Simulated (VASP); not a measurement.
# Shielding tensors and field gradients of KF (Carobbiite), part 2 of 3

Aim: NMR shielding tensors and field gradients of KF (Carobbiite). The cell is of the rock-salt type, one of the forms listed for this formula. The start is a cell from a database of measured crystal structures.

VASP 6.6.1, plane waves and PAW; the level of theory is named at each step.

So far. Step 2 (Ground state): The cell has a gap of 6.17 eV on this mesh.

## (3) Shielding tensors

This step: chemical shifts by linear response (GIPAW), PBE; plane waves and PAW (K_sv, F) (VASP 6.6.1).

LCHIMAG computes the induced currents by linear response. It needs tightly converged orbitals and a cutoff well above the default; LEFG adds the field gradients at no cost.

Contents of INCAR:

```
SYSTEM = KF
PREC = Accurate
ENCUT = 560
EDIFF = 1E-09
NELM = 100
ISMEAR = 0
SIGMA = 0.01
LREAL = .FALSE.
ALGO = Normal
GGA = PE
NBANDS = 14
LWAVE = .FALSE.
LCHARG = .FALSE.
KPAR = 4
LCHIMAG = .TRUE.
LEFG = .TRUE.
DQ = 0.001
ICHIBARE = 1
LNMR_SYM_RED = .TRUE.
```

Contents of POSCAR:

```
KF
1.0
    0.0000000000      2.6718500000      2.6718500000
    2.6718500000      0.0000000000      2.6718500000
    2.6718500000      2.6718500000      0.0000000000
K F
1 1
Direct
    0.0000000000      0.0000000000      0.0000000000
    0.5000000000      0.5000000000      0.5000000000
```

Contents of KPOINTS:

```
Automatic mesh
0
Gamma
6 6 6
0 0 0
```

The projector-augmented-wave data sets are K_sv and F (PBE family, release 64).

Run with:

```
$ mpirun -np 4 vasp_std
```

Output:

```text
[... set-up lines as in an earlier step ...]
 entering main loop
       N       E                     dE             d eps       ncg     rms          rms(c)
DAV:   1     0.117735553423E+03    0.11774E+03   -0.86304E+03   448   0.118E+03
DAV:   2    -0.420976024539E+01   -0.12195E+03   -0.11132E+03   614   0.304E+02
DAV:   3    -0.940057066844E+01   -0.51908E+01   -0.51678E+01   558   0.564E+01
DAV:   4    -0.955218907149E+01   -0.15162E+00   -0.15156E+00   614   0.836E+00
DAV:   5    -0.955361057764E+01   -0.14215E-02   -0.14208E-02   570   0.950E-01    0.633E+00
DAV:   6    -0.832017580148E+01    0.12334E+01   -0.37462E+00   478   0.159E+01    0.394E+00
DAV:   7    -0.829253195170E+01    0.27644E-01   -0.80540E-02   554   0.245E+00    0.227E+00
DAV:   8    -0.828855291855E+01    0.39790E-02   -0.54403E-02   502   0.243E+00    0.210E-01
DAV:   9    -0.829004888784E+01   -0.14960E-02   -0.50685E-03   568   0.591E-01    0.120E-01
DAV:  10    -0.829052198206E+01   -0.47309E-03   -0.58215E-04   516   0.210E-01    0.604E-02
DAV:  11    -0.829067643483E+01   -0.15445E-03   -0.17580E-04   460   0.107E-01    0.189E-02
DAV:  12    -0.829066997395E+01    0.64609E-05   -0.27119E-05   568   0.456E-02    0.480E-03
DAV:  13    -0.829067010368E+01   -0.12973E-06   -0.41061E-06   466   0.180E-02    0.270E-03
DAV:  14    -0.829067011677E+01   -0.13095E-07   -0.23621E-07   562   0.517E-03    0.514E-04
DAV:  15    -0.829067011325E+01    0.35270E-08   -0.14036E-08   522   0.111E-03    0.179E-04
DAV:  16    -0.829067011400E+01   -0.75033E-09   -0.19705E-09   498   0.396E-04
ion   1
     0.0000000    -0.0000000    -0.0000000     0.0000000    -0.0000000    -0.0000000
     0.0000394    -0.0000000    -0.0000000     0.0000000    -0.0000000    -0.0000000
     0.0000543    -0.0000000    -0.0000000     0.0000000    -0.0000000    -0.0000000
     0.0000748    -0.0000000    -0.0000000     0.0000000    -0.0000000    -0.0000000
     0.0001030    -0.0000000    -0.0000000     0.0000000    -0.0000000    -0.0000000

     0.0000000    -0.0000000    -0.0000000     0.0000000    -0.0000000    -0.0000000
     0.0000394    -0.0000000    -0.0000000     0.0000000    -0.0000000    -0.0000000
     0.0000543    -0.0000000    -0.0000000     0.0000000    -0.0000000    -0.0000000
     0.0000748    -0.0000000    -0.0000000     0.0000000    -0.0000000    -0.0000000
     0.0001030    -0.0000000    -0.0000000     0.0000000    -0.0000000    -0.0000000

ion   2
     0.0000000    -0.0000000    -0.0000000     0.0000000     0.0000000     0.0000000
     0.0000310    -0.0000000    -0.0000000     0.0000000     0.0000000     0.0000000
     0.0000427    -0.0000000    -0.0000000     0.0000000     0.0000000     0.0000000
     0.0000588    -0.0000000    -0.0000000     0.0000000     0.0000000     0.0000000
     0.0000810    -0.0000000    -0.0000000     0.0000000     0.0000000     0.0000000

     0.0000000    -0.0000000    -0.0000000     0.0000000     0.0000000     0.0000000
     0.0000310    -0.0000000    -0.0000000     0.0000000     0.0000000     0.0000000
     0.0000427    -0.0000000    -0.0000000     0.0000000     0.0000000     0.0000000
     0.0000588    -0.0000000    -0.0000000     0.0000000     0.0000000     0.0000000
     0.0000810    -0.0000000    -0.0000000     0.0000000     0.0000000     0.0000000

   1 F= -.82906701E+01 E0= -.82906701E+01  d E =-.842594E-39
DAV:   1    -0.193548345539E+03   -0.19355E+03    0.00000E+00     0   0.000E+00
DAV:   2    -0.193548345539E+03    0.00000E+00    0.00000E+00     0   0.000E+00
BDIR= 1  IDIR= 2  IQ= -1
DAV:   1    -0.387091729049E+03   -0.38709E+03   -0.89360E-03   508   0.886E-01
DAV:   2    -0.387091797642E+03   -0.68593E-04   -0.68593E-04   490   0.203E-01
DAV:   3    -0.387091797801E+03   -0.15924E-06   -0.15921E-06   598   0.104E-02
DAV:   4    -0.387091797804E+03   -0.28320E-08   -0.28667E-08   526   0.120E-03
DAV:   5    -0.387091797804E+03   -0.15194E-09   -0.98295E-10   484   0.150E-04
       N       E                     dE             d eps       ncg     rms
RMM:   1    -0.482151568156E+02   -0.48215E+02   -0.53948E+01   820   0.547E+01
RMM:   2    -0.491600477287E+02   -0.94489E+00   -0.47529E+00   934   0.670E+00
RMM:   3    -0.492345523599E+02   -0.74505E-01   -0.20297E-01   948   0.119E+00
RMM:   4    -0.492392520762E+02   -0.46997E-02   -0.17890E-02   962   0.257E-01
RMM:   5    -0.492395650691E+02   -0.31299E-03   -0.10090E-03   981   0.623E-02
RMM:   6    -0.492395956092E+02   -0.30540E-04   -0.12838E-04   930   0.171E-02
RMM:   7    -0.492395972752E+02   -0.16660E-05   -0.55272E-06   859   0.373E-03
RMM:   8    -0.492395973706E+02   -0.95376E-07   -0.29059E-07   707   0.837E-04
RMM:   9    -0.492395973762E+02   -0.55781E-08   -0.19679E-08   662   0.214E-04
RMM:  10    -0.492395973765E+02   -0.33184E-09   -0.93708E-10   607   0.729E-05
BDIR= 1  IDIR= 2  IQ=  0
DAV:   1    -0.387096716423E+03   -0.38710E+03   -0.41690E-11   374   0.631E-05
DAV:   2    -0.387096716423E+03    0.10289E-10   -0.45971E-12   260   0.191E-05
       N       E                     dE             d eps       ncg     rms
RMM:   1    -0.482250112568E+02   -0.48225E+02   -0.53978E+01   820   0.547E+01
RMM:   2    -0.491722382796E+02   -0.94723E+00   -0.47643E+00   928   0.670E+00
RMM:   3    -0.492469563396E+02   -0.74718E-01   -0.20298E-01   920   0.119E+00
RMM:   4    -0.492516541304E+02   -0.46978E-02   -0.17905E-02   917   0.257E-01
RMM:   5    -0.492519671115E+02   -0.31298E-03   -0.10034E-03   922   0.622E-02
RMM:   6    -0.492519974047E+02   -0.30293E-04   -0.12815E-04   870   0.170E-02
RMM:   7    -0.492519990394E+02   -0.16346E-05   -0.53148E-06   798   0.367E-03
RMM:   8    -0.492519991332E+02   -0.93849E-07   -0.29271E-07   652   0.829E-04
RMM:   9    -0.492519991389E+02   -0.56919E-08   -0.20428E-08   598   0.214E-04
RMM:  10    -0.492519991393E+02   -0.33036E-09   -0.92757E-10   548   0.732E-05
BDIR= 1  IDIR= 2  IQ=  1
DAV:   1    -0.387101522897E+03   -0.38710E+03   -0.89377E-03   502   0.886E-01
DAV:   2    -0.387101591491E+03   -0.68594E-04   -0.68594E-04   490   0.203E-01
DAV:   3    -0.387101591652E+03   -0.16100E-06   -0.16102E-06   600   0.105E-02
DAV:   4    -0.387101591655E+03   -0.26882E-08   -0.26274E-08   532   0.112E-03
DAV:   5    -0.387101591655E+03   -0.37971E-10   -0.77216E-10   482   0.130E-04
       N       E                     dE             d eps       ncg     rms
RMM:   1    -0.482346249291E+02   -0.48235E+02   -0.54010E+01   818   0.547E+01
RMM:   2    -0.491842153431E+02   -0.94959E+00   -0.47758E+00   934   0.670E+00
RMM:   3    -0.492591512460E+02   -0.74936E-01   -0.20299E-01   950   0.119E+00
RMM:   4    -0.492638466597E+02   -0.46954E-02   -0.17923E-02   961   0.257E-01
[...]
RLQ:   9    -0.111478022018E+01   -0.16335E-09   -0.35213E-10   489   0.590E-05
BDIR= 3  IDIR= 1  IQ= -1
DAV:   1    -0.387100135768E+03   -0.38710E+03   -0.87270E-03   508   0.885E-01
DAV:   2    -0.387100208134E+03   -0.72367E-04   -0.72367E-04   502   0.204E-01
DAV:   3    -0.387100208408E+03   -0.27321E-06   -0.27316E-06   618   0.108E-02
DAV:   4    -0.387100208410E+03   -0.24628E-08   -0.24602E-08   550   0.984E-04
DAV:   5    -0.387100208410E+03   -0.60311E-10   -0.61601E-10   454   0.106E-04
       N       E                     dE             d eps       ncg     rms
RMM:   1    -0.481079709637E+02   -0.48108E+02   -0.51975E+01   809   0.547E+01
RMM:   2    -0.490350130063E+02   -0.92704E+00   -0.48887E+00   947   0.680E+00
RMM:   3    -0.491049433778E+02   -0.69930E-01   -0.21497E-01   950   0.127E+00
RMM:   4    -0.491091425626E+02   -0.41992E-02   -0.18143E-02   972   0.264E-01
RMM:   5    -0.491095541167E+02   -0.41155E-03   -0.14972E-03   997   0.778E-02
RMM:   6    -0.491095836877E+02   -0.29571E-04   -0.10272E-04   961   0.182E-02
RMM:   7    -0.491095864183E+02   -0.27306E-05   -0.10503E-05   884   0.530E-03
RMM:   8    -0.491095865930E+02   -0.17474E-06   -0.46623E-07   730   0.121E-03
RMM:   9    -0.491095866114E+02   -0.18416E-07   -0.89063E-08   693   0.371E-04
RMM:  10    -0.491095866122E+02   -0.79352E-09   -0.19289E-09   636   0.987E-05
BDIR= 3  IDIR= 1  IQ=  0
DAV:   1    -0.387096716423E+03   -0.38710E+03   -0.41945E-11   374   0.631E-05
DAV:   2    -0.387096716423E+03    0.44736E-10   -0.36508E-12   260   0.191E-05
       N       E                     dE             d eps       ncg     rms
RMM:   1    -0.481109691566E+02   -0.48111E+02   -0.51987E+01   807   0.547E+01
RMM:   2    -0.490393336684E+02   -0.92836E+00   -0.48952E+00   947   0.680E+00
RMM:   3    -0.491094440086E+02   -0.70110E-01   -0.21555E-01   935   0.127E+00
RMM:   4    -0.491136553391E+02   -0.42113E-02   -0.18180E-02   944   0.264E-01
RMM:   5    -0.491140683580E+02   -0.41302E-03   -0.15016E-03   960   0.777E-02
RMM:   6    -0.491140979854E+02   -0.29627E-04   -0.10276E-04   913   0.182E-02
RMM:   7    -0.491141007213E+02   -0.27359E-05   -0.10515E-05   845   0.526E-03
RMM:   8    -0.491141008963E+02   -0.17501E-06   -0.46303E-07   687   0.119E-03
RMM:   9    -0.491141009147E+02   -0.18386E-07   -0.89044E-08   638   0.366E-04
RMM:  10    -0.491141009155E+02   -0.78578E-09   -0.18937E-09   578   0.982E-05
BDIR= 3  IDIR= 1  IQ=  1
DAV:   1    -0.387093230560E+03   -0.38709E+03   -0.87259E-03   514   0.885E-01
DAV:   2    -0.387093302910E+03   -0.72350E-04   -0.72350E-04   502   0.204E-01
DAV:   3    -0.387093303182E+03   -0.27136E-06   -0.27139E-06   616   0.108E-02
DAV:   4    -0.387093303184E+03   -0.27244E-08   -0.27164E-08   544   0.107E-03
DAV:   5    -0.387093303184E+03   -0.27001E-10   -0.83239E-10   456   0.124E-04
       N       E                     dE             d eps       ncg     rms
RMM:   1    -0.481136074191E+02   -0.48114E+02   -0.52000E+01   805   0.547E+01
RMM:   2    -0.490432690228E+02   -0.92966E+00   -0.49016E+00   947   0.680E+00
RMM:   3    -0.491135549722E+02   -0.70286E-01   -0.21612E-01   950   0.127E+00
RMM:   4    -0.491177780877E+02   -0.42231E-02   -0.18216E-02   972   0.264E-01
RMM:   5    -0.491181928358E+02   -0.41475E-03   -0.15106E-03   998   0.779E-02
RMM:   6    -0.491182227460E+02   -0.29910E-04   -0.10368E-04   962   0.183E-02
RMM:   7    -0.491182255070E+02   -0.27610E-05   -0.10633E-05   886   0.532E-03
RMM:   8    -0.491182256840E+02   -0.17700E-06   -0.46956E-07   728   0.121E-03
RMM:   9    -0.491182257026E+02   -0.18592E-07   -0.89946E-08   692   0.372E-04
RMM:  10    -0.491182257034E+02   -0.80455E-09   -0.19458E-09   636   0.989E-05
BDIR= 3  IDIR= 2  IQ= -1
DAV:   1    -0.387091729049E+03   -0.38709E+03   -0.89360E-03   508   0.886E-01
DAV:   2    -0.387091797642E+03   -0.68593E-04   -0.68593E-04   490   0.203E-01
DAV:   3    -0.387091797801E+03   -0.15917E-06   -0.15921E-06   598   0.104E-02
DAV:   4    -0.387091797804E+03   -0.28497E-08   -0.28666E-08   526   0.120E-03
DAV:   5    -0.387091797804E+03   -0.17485E-09   -0.98232E-10   484   0.150E-04
       N       E                     dE             d eps       ncg     rms
RMM:   1    -0.494996183949E+02   -0.49500E+02   -0.56208E+01   791   0.549E+01
RMM:   2    -0.506492275891E+02   -0.11496E+01   -0.57950E+00   934   0.731E+00
RMM:   3    -0.507379582688E+02   -0.88731E-01   -0.25057E-01   936   0.138E+00
RMM:   4    -0.507435547443E+02   -0.55965E-02   -0.24769E-02   963   0.305E-01
RMM:   5    -0.507440302180E+02   -0.47547E-03   -0.16103E-03   986   0.843E-02
RMM:   6    -0.507440653712E+02   -0.35153E-04   -0.13522E-04   933   0.206E-02
RMM:   7    -0.507440683101E+02   -0.29389E-05   -0.10594E-05   870   0.572E-03
RMM:   8    -0.507440685118E+02   -0.20173E-06   -0.59477E-07   703   0.135E-03
RMM:   9    -0.507440685320E+02   -0.20194E-07   -0.97689E-08   670   0.406E-04
RMM:  10    -0.507440685329E+02   -0.88761E-09   -0.23701E-09   628   0.111E-04
BDIR= 3  IDIR= 2  IQ=  0
DAV:   1    -0.387096716423E+03   -0.38710E+03   -0.42208E-11   374   0.631E-05
DAV:   2    -0.387096716423E+03   -0.22567E-10   -0.46341E-12   260   0.191E-05
       N       E                     dE             d eps       ncg     rms
RMM:   1    -0.494922954625E+02   -0.49492E+02   -0.56179E+01   792   0.549E+01
RMM:   2    -0.506390519182E+02   -0.11468E+01   -0.57803E+00   934   0.731E+00
RMM:   3    -0.507274270939E+02   -0.88375E-01   -0.24998E-01   918   0.138E+00
RMM:   4    -0.507330103389E+02   -0.55832E-02   -0.24727E-02   936   0.305E-01
RMM:   5    -0.507334833227E+02   -0.47298E-03   -0.15968E-03   944   0.840E-02
RMM:   6    -0.507335178839E+02   -0.34561E-04   -0.13354E-04   885   0.205E-02
RMM:   7    -0.507335207865E+02   -0.29026E-05   -0.10401E-05   826   0.566E-03
RMM:   8    -0.507335209848E+02   -0.19830E-06   -0.58915E-07   657   0.134E-03
RMM:   9    -0.507335210046E+02   -0.19808E-07   -0.95464E-08   610   0.401E-04
RMM:  10    -0.507335210055E+02   -0.86250E-09   -0.23273E-09   576   0.110E-04
BDIR= 3  IDIR= 2  IQ=  1
DAV:   1    -0.387101522897E+03   -0.38710E+03   -0.89377E-03   502   0.886E-01
DAV:   2    -0.387101591491E+03   -0.68594E-04   -0.68594E-04   490   0.203E-01
DAV:   3    -0.387101591652E+03   -0.16106E-06   -0.16102E-06   600   0.105E-02
DAV:   4    -0.387101591655E+03   -0.26646E-08   -0.26275E-08   532   0.112E-03
DAV:   5    -0.387101591655E+03   -0.52296E-10   -0.77246E-10   482   0.130E-04
       N       E                     dE             d eps       ncg     rms
RMM:   1    -0.494846200604E+02   -0.49485E+02   -0.56151E+01   792   0.549E+01
RMM:   2    -0.506284804119E+02   -0.11439E+01   -0.57655E+00   934   0.730E+00
RMM:   3    -0.507164928376E+02   -0.88012E-01   -0.24936E-01   937   0.138E+00
RMM:   4    -0.507220618488E+02   -0.55690E-02   -0.24679E-02   963   0.305E-01
RMM:   5    -0.507225322754E+02   -0.47043E-03   -0.15955E-03   986   0.840E-02
RMM:   6    -0.507225669659E+02   -0.34691E-04   -0.13338E-04   935   0.205E-02
RMM:   7    -0.507225698699E+02   -0.29040E-05   -0.10469E-05   867   0.568E-03
RMM:   8    -0.507225700689E+02   -0.19905E-06   -0.58951E-07   699   0.135E-03
RMM:   9    -0.507225700889E+02   -0.19965E-07   -0.96671E-08   670   0.404E-04
RMM:  10    -0.507225700898E+02   -0.87315E-09   -0.23425E-09   626   0.111E-04
       N       E                     dE             d eps       ncg     rms
RLQ:   1    -0.101053713762E+01   -0.10105E+01   -0.46627E+00   684   0.199E+01
RLQ:   2    -0.104455959368E+01   -0.34022E-01   -0.10065E-01   773   0.950E-01
RLQ:   3    -0.104623905578E+01   -0.16795E-02   -0.50346E-03   789   0.167E-01
RLQ:   4    -0.104635107974E+01   -0.11202E-03   -0.49212E-04   757   0.385E-02
RLQ:   5    -0.104636140734E+01   -0.10328E-04   -0.29376E-05   697   0.952E-03
RLQ:   6    -0.104636201258E+01   -0.60524E-06   -0.18531E-06   593   0.216E-03
RLQ:   7    -0.104636206488E+01   -0.52294E-07   -0.21641E-07   513   0.596E-04
RLQ:   8    -0.104636206725E+01   -0.23771E-08   -0.37180E-09   427   0.133E-04
RLQ:   9    -0.104636206738E+01   -0.12558E-09   -0.33852E-10   396   0.554E-05
```

Wall time 38 s (4 MPI ranks of Intel Xeon 6975P-C (Granite Rapids), shared host); peak memory 0.78 GiB; 2.5 min of CPU time.

OUTCAR, selected parts (step 3):

```text
The static configuration has the point symmetry O_h .

 Found     16 irreducible k-points:

   dimension x,y,z NGX =    30 NGY =   30 NGZ =   30
   dimension x,y,z NGXF=    60 NGYF=   60 NGZF=   60

   ENCUT  =  560.0 eV  41.16 Ry    6.42 a.u.   7.29  7.29  7.29*2*pi/ulx,y,z

   NELECT =      16.0000    total number of electrons

  Total        0.3448942      0.3448942      0.3448942      0.0000000      0.0000000      0.0000000
  in kB       14.4853926     14.4853926     14.4853926      0.0000000      0.0000000      0.0000000
  external PRESSURE =      14.4853926 kB  Pullay stress =       0.0000000 kB

  energy-cutoff  :      560.00
  volume of cell :       38.15
      direct lattice vectors                 reciprocal lattice vectors
     0.000000000  2.671850000  2.671850000    -0.187136254  0.187136254  0.187136254
     2.671850000  0.000000000  2.671850000     0.187136254 -0.187136254  0.187136254
     2.671850000  2.671850000  0.000000000     0.187136254  0.187136254 -0.187136254

 POSITION                                       TOTAL-FORCE (eV/Angst)
 -----------------------------------------------------------------------------------
      0.00000      0.00000      0.00000        -0.000000     -0.000000     -0.000000
      2.67185      2.67185      2.67185         0.000000      0.000000      0.000000
 -----------------------------------------------------------------------------------
    total drift:                                0.000000      0.000000      0.000000

 Electric field gradients after diagonalization (V/A^2)
 (convention: |V_zz| > |V_xx| > |V_yy|)
----------------------------------------------------------------------
 ion       V_xx      V_yy      V_zz     asymmetry (V_yy - V_xx)/ V_zz
----------------------------------------------------------------------
   1       0.000     0.000    -0.001       0.000
   2       0.005     0.005    -0.009       0.000
----------------------------------------------------------------------

  ORBITAL MAGNETIC SUSCEPTIBILITY, excluding core contribution
 -------------------------------------------------------------
  Approximate magnetic susceptibility, pGv (10^-6 cm^3/mole)
     1        -18.666702         -0.000000          0.000000
     2          0.000000        -18.666702         -0.000000
     3          0.000000          0.000000        -18.666702
 -------------------------------------------------------------
  Approximate magnetic susceptibility, vGv (10^-6 cm^3/mole)
     1        -16.623134          0.000000         -0.000000
     2          0.000000        -16.623134          0.000000
     3         -0.000000          0.000000        -16.623134

  CSA tensor (J. Mason, Solid State Nucl. Magn. Reson. 2, 285 (1993))
  for chemical shielding  (including the isotropic core contribution)

  BDIR labels direction of applied magnetic field (i.e. B0)
  For BDIR==1, B0 along x-axis, etc.
  Induced field listed along cartesian directions for each BDIR
 ------------------------------------------------------------------------------------------
                 EXCLUDING G=0 CONTRIBUTION              INCLUDING G=0 CONTRIBUTION
 ------------------------------------------------------------------------------------------
  ion  BDIR            X           Y           Z                X           Y           Z
          (   iso_shield        span        skew ) (   iso_shield        span        skew )
 ------------------------------------------------------------------------------------------
    1     1    1172.8856     -0.0000      0.0000        1180.0877     -0.0000     -0.0000
          2       0.0000   1172.8856      0.0000           0.0000   1180.0877      0.0000
          3       0.0000      0.0000   1172.8856           0.0000     -0.0000   1180.0877
          (    1172.8856      0.0000      0.0000 ) (    1180.0877      0.0000      0.0000 )

    2     1     257.1662      0.0000     -0.0000         264.3684      0.0000     -0.0000
          2       0.0000    257.1662      0.0000           0.0000    264.3684      0.0000
          3       0.0000     -0.0000    257.1662           0.0000     -0.0000    264.3684
          (     257.1662      0.0000      0.0000 ) (     264.3684      0.0000      0.0000 )
 ------------------------------------------------------------------------------------------

[... 5 parts as in an earlier step ...]

[... 1 further part left out ...]
```

Numbers from this step:

| Item | Value |
| --- | --- |
| free energy (TOTEN) | -8.291 eV |
| pressure | 1.449 GPa |

Valence and core; the G = 0 term is that of a spherical sample. NMR shielding, by row:

| atom | isotropic shielding (ppm) | span (ppm) | skew | isotropic shielding without the G = 0 term (ppm) |
| --- | --- | --- | --- | --- |
| K1 | 1180 | 0 | - | 1173 |
| F2 | 264.4 | 0 | - | 257.2 |

Electric field gradients, by row:

| atom | Vxx (V/Å²) | Vyy (V/Å²) | Vzz (V/Å²) | asymmetry |
| --- | --- | --- | --- | --- |
| K1 | 0 | 0 | -0.001 | - |
| F2 | 0.005 | 0.005 | -0.009 | - |

[end of part 2 of 3]

[Lines on the potential files, build, host, timing and source positions are cut from VASP's logs without a mark.]

[Logs are printed without paths, hosts, clocks, repeated set-up lines and the standing remarks that a program may print on its own settings, such as how far it seeks lower states.]

[Hosts, paths, dates, database ids (printed as entryN), source tags and the programs' standing remarks are cut or masked in the printed files.]
